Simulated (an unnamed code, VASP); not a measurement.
# Cross-check of TaS2 between VASP and the unnamed code, part 2 of 2

Wanted: the spread between two codes on one cell, functional and k mesh. The two relaxations start from unlike cells of this crystal (the structure described is the unnamed code's start), so only their ends are compared.

VASP 6.6.1 and the unnamed code.

So far: The structure; VASP: relaxation of cell and atoms, BLYP.

**3. The unnamed code: relaxation of cell and atoms, BLYP**

Level of this step: the unnamed code beside VASP: Kohn-Sham DFT, plane waves, BLYP (unnamed code).

The unnamed code runs on its default PAW (the set named soft_2) files.

Its own start cell and the same functional (in two slightly different forms), mesh and smearing now go to the unnamed code, which takes its cutoff from its data sets.

The input, input.yaml:

```yaml
crystal:
  lattice:
    - [3.314, 0.0, 0.0]
    - [-1.657, 2.8700081881, 0.0]
    - [0.0, 0.0, 12.097]
  atoms:
    - { symbol: Ta, position: [0.0, 0.0, 0.25] }
    - { symbol: Ta, position: [0.0, 0.0, 0.75] }
    - { symbol: S, position: [0.3333333333, 0.6666666667, 0.1212] }
    - { symbol: S, position: [0.6666666667, 0.3333333333, 0.6212] }
    - { symbol: S, position: [0.3333333333, 0.6666666667, 0.3788] }
    - { symbol: S, position: [0.6666666667, 0.3333333333, 0.8788] }
kpoints:
  mp_grid: { grid: [15, 15, 4] }
hamiltonian:
  xc: blyp
scf:
  occupations: { method: methfessel_paxton, width: 0.25 }
output:
  forces: true
  stress: true
  eigenvalues: true
relax:
  adjacent_minimum: "off"
  f_tol: 0.005
  max_steps: 60
  cell: { stress_tol: 0.03 }
```

Started as:

```bash
$ dft run input.yaml --threads 8 --pin off --max-ram 16384MiB --backend cpu --events-out ev --progress --plain --runs-dir out
```

Numbers of over 12 decimals in the logs are rounded to 6 here.

What it wrote:

```text
Engine: dft, x86_64-unknown-linux-gnu
Pseudopotentials: kind: paw
Pseudopotential: Ta, paw, valence charge 13, recommended cutoff 420 eV (normal), Ta.paw
Pseudopotential: S, paw, valence charge 6, recommended cutoff 420 eV (normal), S.paw
Functional definition: BLYP
  parameter beta = 0.0042
  parameter a = 0.04918
  parameter b = 0.132
  parameter c = 0.2533
  parameter d = 0.349
  exchange = b88_x(beta = beta)
  correlation = lyp_c(a = a, b = b, c = c, d = d)
Crystal: 6 atoms, lattice volume = 115.057 Å³
Basis set: ecut = 420 eV, 2261 PW (Γ), exchange–correlation on 48×48×162 points (8 copies of the dense FFT grid, shifted against one another)
Bands: 31, of which v1, the nominal top of the filled ones, is band 25 counted from 1 (24 counted from 0)
Symmetry: 24 space group operations
Space group: P63/mmc (ITA 194), of the structure as read, at distance tolerance 4.9e-5 Å
k-points: 81 of 900
Non-local potential: Ta, projectors of the file, l = 0: 3, l = 1: 2, l = 2: 2, l = 3: 1
Non-local potential: S, projectors of the file, l = 0: 2, l = 1: 2, l = 2: 2
PAW form: soft (Blöchl's): semilocal exchange-correlation on the pseudo side does not see the compensation charge
PAW frozen core: Ta, regenerated for the run's functional, and the local potential with it (the file was generated under x = pbe(κ = 0.804, μ = 0.219515), c = pbe(β = 0.066725))
PAW frozen core: S, regenerated for the run's functional, and the local potential with it (the file was generated under x = pbe(κ = 0.804, μ = 0.219515), c = pbe(β = 0.066725))
PAW one-centre angular grid: Ta, 590 points (default); XC on 64 Gauss nodes
PAW one-centre angular grid: S, 110 points (default); XC on 64 Gauss nodes
Initial density: superposition of atomic densities (neutral atoms: chi_scale 0, normalization atom), corrected by the library's trained network
Initial wavefunctions: pseudopotential atomic-orbital guess
Functional: x = b88, c = lyp
SCF iter   1: F=—  HF=-23544.742474 eV  |F-HF|=—  |Δ(HF+E_count)|=         —  Δρ=1.05e-2  dr2=1.92e-1  ethr=1.77e-3  ⟨swp⟩=5.1  Hψ=10876  notcnv=0
preconditioner: auto → Kerker (q_TF=auto, 2.374 Å⁻¹)  [metal: Δε(μ)=0.002 eV  Ē_g=8.266 eV  σ=0.250 eV  W_gap=0.01  n_scr=26 (ndim 8)  ℏωp=20.2 eV  f_vac=0.009  D(μ)=5.14/eV (n_scr^D=52)]
SCF iter   2: F=—  HF=-23544.709734 eV  |F-HF|=—  |Δ(HF+E_count)|=   3.27e-2  S|Δr|=    0.00e0  Δρ=5.16e-3  dr2=4.48e-2  ethr=3.84e-4  ⟨swp⟩=1.0  Hψ=3159  notcnv=0
SCF iter   3: F=—  HF=-23544.701374 eV  |F-HF|=—  |Δ(HF+E_count)|=   8.36e-3  S|Δr|=    0.00e0  Δρ=8.05e-4  dr2=1.11e-3  ethr=8.96e-5  ⟨swp⟩=2.0  Hψ=3698  notcnv=0
SCF iter   4: F=—  HF=-23544.701393 eV  |F-HF|=—  |Δ(HF+E_count)|=   1.90e-5  S|Δr|=    0.00e0  Δρ=2.11e-4  dr2=6.99e-5  ethr=2.22e-6  ⟨swp⟩=2.0  Hψ=3763  notcnv=0
SCF iter   5: F=—  HF=-23544.701394 eV  |F-HF|=—  |Δ(HF+E_count)|=   6.50e-7  S|Δr|=    0.00e0  Δρ=4.66e-5  dr2=8.61e-6  ethr=1.40e-7  ⟨swp⟩=2.0  Hψ=3620  notcnv=0
SCF iter   6: F=—  HF=-23544.701393 eV  |F-HF|=—  |Δ(HF+E_count)|=   9.36e-7  S|Δr|=    0.00e0  Δρ=1.46e-5  dr2=6.40e-7  ethr=1.72e-8  ⟨swp⟩=2.0  Hψ=3451  notcnv=0
SCF iter   7: F=-23544.701393 eV  HF=-23544.701393 eV  |F-HF|=6.25e-9  |Δ(HF+E_count)|=   9.25e-8  S|Δr|=    0.00e0  Δρ=3.04e-6  dr2=1.44e-8  ethr=2.00e-10  ⟨swp⟩=10.0  Hψ=11833  notcnv=0
SCF 1 converged in 7 iterations: F = -23544.701393 eV  dr2 = 1.44e-8
  greatest PAW one-centre occupation: 1.000 electrons in one spin orbital (limit 2), on the Ta atom at site 1 (counted from 0), in its partial waves of l = 0
relax step   1: F+E_penalty+E_count = -23544.70139284 eV  Δ(F+E_penalty+E_count) = +0.000e0 eV  max|allowed force component| = 4.105e-1 eV/Å  Δτ_max = 0.0000 Å  P = +9.053 GPa  Ω = 115.057 Å³  (7 SCF iters, dr2 threshold 1.00e-7 eV, accepted)
[...]
relax step  27: F+E_penalty+E_count = -23545.14156707 eV  Δ(F+E_penalty+E_count) = +1.244e-4 eV  max|allowed force component| = 2.378e-3 eV/Å  Δτ_max = 0.0084 Å  P = +0.019 GPa  Ω = 197.897 Å³  energy of the carried Pulay correction = -1.208e-3 eV  (6 SCF iters, dr2 threshold 4.85e-9 eV, accepted)
[...]
relax step  28: F+E_penalty+E_count = -23545.14150696 eV  Δ(F+E_penalty+E_count) = +6.011e-5 eV  max|allowed force component| = 1.942e-3 eV/Å  Δτ_max = 0.0025 Å  P = +0.006 GPa  Ω = 198.442 Å³  energy of the carried Pulay correction = -1.274e-3 eV  (8 SCF iters, accepted)
[...]
relax step  29: F+E_penalty+E_count = -23545.14327033 eV  Δ(F+E_penalty+E_count) = -1.763e-3 eV  max|allowed force component| = 1.639e-3 eV/Å  Δτ_max = 0.0000 Å  P = +0.007 GPa  Ω = 198.442 Å³  stress off target by 2.40e-2 GPa  SCF on the basis re-selected at this cell (its energy is not comparable with the rows above)  (8 SCF iters)
basis re-selected at this cell: Δ(F+E_penalty+E_count) = -1.763e-3 eV, ΔP = +0.001 GPa vs the last step (what re-selecting the basis moved, of the pressure what is left beyond the Pulay correction that the steps carried, after the strain that the cell walked since its last selection, with what the two solves' SCF thresholds leave and, on support functions, any second-order correction that the steps lacked; it is no measure of the basis error at this ecutwfc). The dense FFT grid was sized anew with the basis: this SCF ran on 24×24×135 points, the steps before it on 24×24×125, so part of this shift can come from that change (see relax.cell in the input reference). [rest of the remark cut]
SCF converged after 8 iterations
Stability not checked: this state was not tested for a lower state beside it, because cold or Methfessel-Paxton smearing, or corrected tetrahedra, fill the levels in a way that the test cannot read (fill_not_monotonic; see scf.lower_state_search)
Free energy (F): -23545.143270 eV
Harris-Foulkes:  -23545.143270 eV  (|F-HF|=1.09e-11)
Internal energy: -23545.118459 eV  (E = F + TS)
E sigma→0 (E₀):  -23545.137067 eV
Entropy (-TS):   -0.024812 eV (-4.135 meV/atom)
Fermi energy:    3.566465 eV
Step filling:    the computed levels leave a gap of 0.0000 eV = 0.0 smearing widths at the electron count; against every level under it full and every level over it empty, smearing changes F+E_penalty+E_count by -4.939 meV and its σ→0 estimate by +1.264 meV
--- Per-component energies (eV) ---
  E_band       = -684.949985
  E_kinetic    = 1158.100203
  E_local      = -7979.557385  (includes V_loc(G=0)·N_el)
  E_nonlocal   = 143.614895
  E_hartree    = 3489.451841
  E_xc         = -814.157096
  E_vxc        = -740.107217  (∫ρ·V_xc dr)
  E_paw        = -19270.952903  (= ΣΔE_a)
  E_vpaw       = -245.904571  (= ΣTr[D̂ρ^β])
  E_aug_tail   = 0.000350  (compensation charges beyond the density's cutoff)
  E_ewald      = -272.158861
  E_core_change = 0.540497  (= ΣΔE_core)
  E_smearing   = -0.024812  (= −TS)
  E_closure    = -0.000000  (closes the sum)
  Σ components = -23545.143270   (vs F -23545.143270, Δ=0.00e0)
--- Forces (eV/Å), atoms counted from 1 ---
  atom   1  Ta     0.00000000    -0.00000000    -0.00000000
  atom   2  Ta     0.00000000     0.00000000     0.00000000
  atom   3  S      0.00000000    -0.00000000    -0.00163863
  atom   4  S      0.00000000     0.00000000    -0.00163863
  atom   5  S      0.00000000    -0.00000000     0.00163863
  atom   6  S      0.00000000     0.00000000     0.00163863
  max |Σ_I F_I| component: 1.85e-17 eV/Å
--- Stress (GPa, compression-positive) ---
       -0.000840       0.000000       0.000000
       -0.000000      -0.000840       0.000000
        0.000000       0.000000       0.024037
  P = ⅓ Tr σ = 0.0075 GPa (0.075 kbar)
--- Band table (eV; the first three rows and the last of 81) ---
  k-point 0: bands = [... 21 lower, 2.0961, 2.1010, 2.1298, 4.5877, 4.6242, 6.5502, 6.5502, 6.5502, ... 2 higher]
  k-point 1: bands = [... 21 lower, 2.0961, 2.1052, 2.1255, 4.5931, 4.6190, 6.5502, 6.5502, 6.5502, ... 2 higher]
  k-point 2: bands = [... 21 lower, 2.0961, 2.1153, 2.1153, 4.6061, 4.6061, 6.5502, 6.5502, 6.5502, ... 2 higher]
  k-point 80: bands = [... 21 lower, 0.9431, 1.8579, 1.8579, 4.1284, 4.1284, 5.5940, 5.5940, 7.6737, ... 2 higher]
--- Relaxed structure (25 steps of the walk, 25 accepted, 4 SCFs on fresh bases) ---
  F+E_penalty+E_count = -23545.14327033 eV   max|allowed force component| = 1.639e-3 eV/Å   (the final SCF, on the basis selected at the relaxed cell)
  cell:  # Å, volume = 198.4419 Å³
    - [3.411506, 0.0, 0.0]
    - [-1.705753, 2.954451, 0.0]
    - [0.0, 0.0, 19.688395]
  atoms:
    - { symbol: Ta, position: [0, 0, 0.25] }
    - { symbol: Ta, position: [0, 0, 0.75] }
    - { symbol: S, position: [0.333333, 0.666667, 0.170580] }
    - { symbol: S, position: [0.666667, 0.333333, 0.670580] }
    - { symbol: S, position: [0.333333, 0.666667, 0.329420] }
    - { symbol: S, position: [0.666667, 0.333333, 0.829420] }
```

It took 4.7 min on 8 threads of AMD EPYC (Zen 3), shared host; peak memory 0.99 GiB.

**4. Side by side**

Known differences besides the potentials themselves: the data sets hold 50 valence electrons in the unnamed code (on its default PAW (the set named soft_2) files) and 46 in VASP; the cutoff is 420 eV in the unnamed code and 500 eV in VASP; the unnamed code makes its cores anew for this functional, VASP keeps those of its PBE data sets; VASP's log shows a relativistic correction to its local exchange, the unnamed code's none; the unnamed code adds a Pulay correction to the stress that steers its cell, VASP none. Total energies have different zeros and are not compared.

Both answers:

```csv
quantity,unnamed code,VASP,difference
volume (Å³),198.44,170.99,+16.06 %
"edge a after relaxation, in the typed setting (Å)",3.412,3.414,-0.07 %
"edge c after relaxation, in the typed setting (Å)",19.688,16.939,+16.23 %
```

**5. What came out**

| Item | Value |
| --- | --- |
| difference in edge c after relaxation, in the typed setting (relaxation of cell and atoms, BLYP) | 16 % |

The difference in edge c after relaxation, in the typed setting is 16 % (relaxation of cell and atoms, BLYP), beyond the 1.2 % picked in this series as the mark of a large difference, as far as the stopping tolerances let one tell. The data sets hold unlike numbers of valence electrons (50 in the unnamed code and 46 in VASP), so part of the differences may come from the potentials. The two walks of the relaxation of cell and atoms, BLYP pair probably ended in different structures or states, so their differences don't measure the programs' agreement. What causes the difference of the relaxation of cell and atoms, BLYP pair stays open here. How closely two codes agree says nothing of how well the functional describes the real material.

[Lines on the potential files, build, host, timing and source positions are cut from VASP's logs without a mark.]

[Logs are printed without paths, hosts, clocks, repeated set-up lines and the standing remarks that a program may print on its own settings, such as how far it seeks lower states.]

[Hosts, paths, dates, database ids (printed as entryN), source tags and the programs' standing remarks are cut or masked in the printed files.]

[VASP runs that did not converge can be left out without a line of their own.]
